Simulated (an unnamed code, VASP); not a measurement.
# Cross-check of ZrN between VASP and the unnamed code

Aim: how closely do two programs agree when they are given the same cell, functional and k mesh? The cell is taken from a series of runs on this material, whose earlier steps may have relaxed, scaled, displaced or heated it; both programs get it as it stands.

Main program and level: unnamed code; plane waves, with VASP 6.6.1 beside it; PBEsol.

### 1. Set-up

Symmetry: P6_3/mmc, No. 194, hexagonal system. Conventional cell: a = 3.163 Å, b = 3.163 Å, c = 5.441 Å, α = 90.00°, β = 90.00°, γ = 120.00°. Nearest to Zr lie 6 N at 2.28 Å. Nearest to N lie 6 Zr at 2.28 Å. Farther neighbours and most contacts between anions are not listed.

Coordinates:

```xyz
4
Lattice="3.1628 0.0000 0.0000 -1.5814 2.7391 0.0000 0.0000 0.0000 5.4411" Properties=species:S:1:pos:R:3 pbc="T T T"
Zr    0.0000    1.8261    1.3603
Zr    1.5814    0.9130    4.0808
N     0.0000    0.0000    0.0000
N     0.0000    0.0000    2.7206
```

### 2. VASP: relaxation of cell and atoms, PBEsol

The relaxed volume is the usual yardstick between codes: in a stiff, nearly cubic crystal its relative difference is about their pressure difference at one cell divided by the bulk modulus.

Lines of VASP's logs that name or quote its potential files are left out.

Input file INCAR:

```
SYSTEM = ZrN
PREC = Accurate
ENCUT = 600
EDIFF = 1E-07
NELM = 120
ISMEAR = 1
SIGMA = 0.2
LREAL = .FALSE.
ALGO = Normal
GGA = PS
NBANDS = 23
LASPH = .TRUE.
LORBIT = 11
LWAVE = .FALSE.
LCHARG = .FALSE.
ISIF = 3
IBRION = 2
NSW = 80
EDIFFG = -0.005
GGA_COMPAT = .FALSE.
NELMIN = 4
KPAR = 2
```

Input file POSCAR:

```
ZrN
1.0
    3.1628490000      0.0000000000      0.0000000000
   -1.5814250000      2.7391080000      0.0000000000
    0.0000000000      0.0000000000      5.4411060000
Zr N
2 2
Direct
    0.3333334387      0.6666666667      0.2500000919
    0.6666668774      0.3333333333      0.7500000919
    0.0000000000      0.0000000000      0.0000000000
    0.0000000000      0.0000000000      0.5000000000
```

Input file KPOINTS:

```
Automatic mesh
0
Gamma
18 18 10
0 0 0
```

PAW data sets: Zr_sv and N (PBE family, release 64).

Command:

```
$ mpirun -np 2 vasp_std
```

Numbers of over 12 decimals in the logs are rounded to 6 here.

The program printed:

```text
[banner, memory and clock lines left out]
running    2 mpi-ranks, on    1 nodes
 distrk:  each k-point on    1 cores,    2 groups
 distr:  one band on    1 cores,    1 groups

 POSCAR found type information on POSCAR ZrN
 POSCAR found :  2 types and       4 ions
|                                                                             |
|               ----> ADVICE to this user running VASP <----                  |
|                                                                             |
|     You enforced a specific xc type in the INCAR file but a different       |
|     [... a line on the potential file left out ...]
|     I HOPE YOU KNOW WHAT YOU ARE DOING!                                     |
|                                                                             |

 LDA part: xc-table for (Slater+PW92), standard interpolation
 POSCAR, INCAR and KPOINTS ok, starting setup
 FFT: planning ... GRIDC
 FFT: planning ... GRID_SOFT
 FFT: planning ... GRID
 WAVECAR not read
 entering main loop
       N       E                     dE             d eps       ncg     rms          rms(c)
DAV:   1     0.315891858438E+03    0.31589E+03   -0.20356E+04 10212   0.169E+03
DAV:   2    -0.239327684532E+02   -0.33982E+03   -0.32609E+03 11872   0.448E+02
DAV:   3    -0.482847112119E+02   -0.24352E+02   -0.24172E+02 17441   0.108E+02
DAV:   4    -0.494015673640E+02   -0.11169E+01   -0.11158E+01 13303   0.198E+01
DAV:   5    -0.494291249628E+02   -0.27558E-01   -0.27556E-01 15480   0.268E+00    0.331E+01
DAV:   6    -0.430235810307E+02    0.64055E+01   -0.33266E+01 13111   0.347E+01    0.141E+01
DAV:   7    -0.429628126599E+02    0.60768E-01   -0.28518E+00 15685   0.927E+00    0.858E+00
DAV:   8    -0.429403341279E+02    0.22479E-01   -0.37938E-01 12455   0.413E+00    0.125E+00
DAV:   9    -0.429223173124E+02    0.18017E-01   -0.13589E-01 14434   0.177E+00    0.580E-01
DAV:  10    -0.429217367547E+02    0.58056E-03   -0.13494E-02 12020   0.885E-01    0.133E-01
DAV:  11    -0.429217688778E+02   -0.32123E-04   -0.45381E-04 14530   0.195E-01    0.212E-02
DAV:  12    -0.429217630973E+02    0.57805E-05   -0.30024E-05 13739   0.396E-02    0.108E-02
DAV:  13    -0.429217622747E+02    0.82257E-06   -0.69968E-06 13475   0.173E-02    0.240E-03
DAV:  14    -0.429217623394E+02   -0.64696E-07   -0.37288E-07 10199   0.445E-03
   1 F= -.42921762E+02 E0= -.42922254E+02  d E =-.429218E+02
 curvature:   0.00 expect dE= 0.000E+00 dE for cont linesearch  0.000E+00
 trial: gam= 0.00000 g(F)=  0.266E-40 g(S)=  0.239E-03 ort = 0.000E+00 (trialstep = 0.100E+01)
 search vector abs. value=  0.239E-03
 bond charge predicted
       N       E                     dE             d eps       ncg     rms          rms(c)
DAV:   1    -0.429231305864E+02   -0.13683E-02   -0.59000E-02 10597   0.220E+00    0.546E-01
DAV:   2    -0.429220244815E+02    0.11061E-02   -0.46026E-03 12800   0.537E-01    0.193E-01
DAV:   3    -0.429216197405E+02    0.40474E-03   -0.16865E-03 15838   0.300E-01    0.713E-02
DAV:   4    -0.429216468252E+02   -0.27085E-04   -0.13321E-04 14118   0.655E-02    0.318E-02
DAV:   5    -0.429216623437E+02   -0.15518E-04   -0.36882E-05 16465   0.288E-02    0.165E-02
DAV:   6    -0.429216653687E+02   -0.30250E-05   -0.10594E-05 17205   0.163E-02    0.266E-03
DAV:   7    -0.429216652119E+02    0.15683E-06   -0.53014E-07 10197   0.458E-03    0.186E-03
DAV:   8    -0.429216650285E+02    0.18337E-06   -0.36395E-08  7381   0.190E-03    0.515E-04
DAV:   9    -0.429216649304E+02    0.98073E-07   -0.13758E-08  6723   0.111E-03
   2 F= -.42921665E+02 E0= -.42922167E+02  d E =0.974089E-04
 trial-energy change:    0.000097  1 .order    0.000096   -0.000239    0.000431
 step:   0.3537(harm=  0.3567)  dis= 0.00000  next Energy=   -42.921805 (dE=-0.422E-04)
 bond charge predicted
       N       E                     dE             d eps       ncg     rms          rms(c)
DAV:   1    -0.429224161134E+02   -0.75108E-03   -0.24669E-02 10464   0.142E+00    0.354E-01
DAV:   2    -0.429219451441E+02    0.47097E-03   -0.19187E-03 12434   0.347E-01    0.125E-01
DAV:   3    -0.429217726434E+02    0.17250E-03   -0.70594E-04 15702   0.194E-01    0.463E-02
DAV:   4    -0.429217880057E+02   -0.15362E-04   -0.56294E-05 14049   0.424E-02    0.206E-02
DAV:   5    -0.429217990594E+02   -0.11054E-04   -0.15402E-05 16515   0.187E-02    0.107E-02
DAV:   6    -0.429218037988E+02   -0.47394E-05   -0.44843E-06 17157   0.106E-02    0.170E-03
DAV:   7    -0.429218039584E+02   -0.15969E-06   -0.23113E-07  9134   0.303E-03    0.120E-03
DAV:   8    -0.429218040952E+02   -0.13673E-06   -0.16308E-08  6247   0.129E-03    0.345E-04
DAV:   9    -0.429218041662E+02   -0.71014E-07   -0.59854E-09  5988   0.740E-04
   3 F= -.42921804E+02 E0= -.42922299E+02  d E =-.418268E-04
 curvature:  -0.18 expect dE=-0.160E-06 dE for cont linesearch -0.506E-08
 trial: gam=-0.00715 g(F)=  0.518E-40 g(S)=  0.897E-06 ort = 0.260E-05 (trialstep = 0.871E+00)
 search vector abs. value=  0.872E-06
 reached required accuracy - stopping structural energy minimisation
```

From OUTCAR (step 2):

```text
ion  position               nearest neighbor table
   1  0.333  0.667  0.250-   4 2.28   4 2.28   3 2.28   4 2.28   3 2.28   3 2.28   2 3.28   2 3.28
                             2 3.28   2 3.28   2 3.28   2 3.28
   2  0.667  0.333  0.750-   3 2.28   3 2.28   4 2.28   3 2.28   4 2.28   4 2.28   1 3.28   1 3.28
                             1 3.28   1 3.28   1 3.28   1 3.28
   3  0.000  0.000  0.000-   2 2.28   2 2.28   1 2.28   2 2.28   1 2.28   1 2.28
   4  0.000  0.000  0.500-   1 2.28   1 2.28   2 2.28   1 2.28   2 2.28   2 2.28

  LATTYP: Found a hexagonal cell.
 ALAT       =     3.1628490000
 C/A-ratio  =     1.7203179791

 Subroutine GETGRP returns: Found 24 space group operations
 (whereof 12 operations were pure point group operations)

The static configuration has the point symmetry D_3d.
 The point group associated with its full space group is D_6h.

 Found    222 irreducible k-points:

   k-points           NKPTS =    222   k-points in BZ     NKDIM =    222   number of bands    NBANDS=     23

   dimension x,y,z NGX =    28 NGY =   28 NGZ =   48
   dimension x,y,z NGXF=    56 NGYF=   56 NGZF=   96

   ENCUT  =  600.0 eV  44.10 Ry    6.64 a.u.   6.32  6.32 10.87*2*pi/ulx,y,z

   NELECT =      34.0000    total number of electrons

 k-points in reciprocal lattice and weights: Automatic mesh
   0.00000000  0.00000000  0.00000000       0.000
   0.05555556  0.00000000  0.00000000       0.002
   0.11111111  0.00000000  0.00000000       0.002
   0.16666667  0.00000000  0.00000000       0.002
   0.22222222  0.00000000  0.00000000       0.002
   0.27777778  0.00000000  0.00000000       0.002
   0.33333333  0.00000000  0.00000000       0.002
   0.38888889  0.00000000  0.00000000       0.002
   0.44444444  0.00000000  0.00000000       0.002
[...]
0.33333333  0.27777778  0.50000000       0.004
   0.33333333  0.33333333  0.50000000       0.001

 average (electrostatic) potential at core
       1 -71.8270       2 -71.8270       3 -57.3320       4 -57.3320

 E-fermi :  11.7278

 k-point     1 :       0.0000    0.0000    0.0000
  band No.  band energies     occupation
    ...
     13       7.2662      2.00000
     14       8.3382      2.00000
     15       8.3382      2.00000
     16      10.3185      2.00000
     17      11.0839      2.00005
     18      12.2172     -0.00293
     19      12.2172     -0.00293
     20      13.2138     -0.00000
     21      13.2138     -0.00000
     22      13.5832     -0.00000
    ...

 k-point     2 :       0.0556    0.0000    0.0000
  band No.  band energies     occupation
    ...
     13       7.3130      2.00000
     14       8.2541      2.00000
     15       8.2775      2.00000
     16      10.2041      2.00000
     17      11.1709      2.00059
     18      11.8079      0.37918
     19      12.3041     -0.00036
     20      13.3345     -0.00000
     21      13.4538     -0.00000
     22      13.9386     -0.00000
    ...

 k-point     3 :       0.1111    0.0000    0.0000
  band No.  band energies     occupation
    ...
     14       8.0316      2.00000
     15       8.0888      2.00000
     16       9.9873      2.00000
     17      11.0998      2.00008
     18      11.4580      2.06691
     19      12.5620     -0.00000
     20      13.6605     -0.00000
     21      14.0471     -0.00000
     22      14.4719     -0.00000
     23      14.8226     -0.00000

  Total        0.0039458      0.0039458     -0.0065746     -0.0000000     -0.0000000      0.0000000
  in kB        0.1339751      0.1339752     -0.2232326     -0.0000000     -0.0000000      0.0000000
  external PRESSURE =       0.0149059 kB  Pullay stress =       0.0000000 kB

  energy-cutoff  :      600.00
  volume of cell :       47.19
      direct lattice vectors                 reciprocal lattice vectors
     3.164010885 -0.000000000  0.000000000     0.316054538  0.182474203 -0.000000000
    -1.582005943  2.740114223  0.000000000     0.000000000  0.364948290 -0.000000000
     0.000000000  0.000000000  5.442742949    -0.000000000 -0.000000000  0.183730889

 POSITION                                       TOTAL-FORCE (eV/Angst)
 -----------------------------------------------------------------------------------
     -0.00000      1.82674      1.36069         0.000000     -0.000000      0.000000
      1.58201      0.91337      4.08206        -0.000000      0.000000      0.000000
     -1.58201      2.74011      0.00000        -0.000000      0.000000      0.000000
     -1.58201      2.74011      2.72137        -0.000000      0.000000      0.000000
 -----------------------------------------------------------------------------------
    total drift:                               -0.000651      0.000117     -0.000565

  FREE ENERGIE OF THE ION-ELECTRON SYSTEM (eV)
  ---------------------------------------------------
  free  energy   TOTEN  =       -42.9218041662 eV

  energy  without entropy=      -42.9232899437  energy(sigma->0) =      -42.92229943

 reached required accuracy - stopping structural energy minimisation

 total charge
# of ion       s       p       d       tot
------------------------------------------
    1        2.169   6.035   1.702   9.906
    2        2.169   6.035   1.702   9.906
    3        1.231   2.470   0.000   3.701
    4        1.231   2.470   0.000   3.701
--------------------------------------------------
tot          6.801  17.010   3.404  27.215

[... 3 further parts left out ...]
```

(Continued in part 2 of 2.)

[Lines on the potential files, build, host, timing and source positions are cut from VASP's logs without a mark.]

[Logs are printed without paths, hosts, clocks, repeated set-up lines and the standing remarks that a program may print on its own settings, such as how far it seeks lower states.]

[Hosts, paths, dates, database ids (printed as entryN), source tags and the programs' standing remarks are cut or masked in the printed files.]

[VASP runs that did not converge can be left out without a line of their own.]
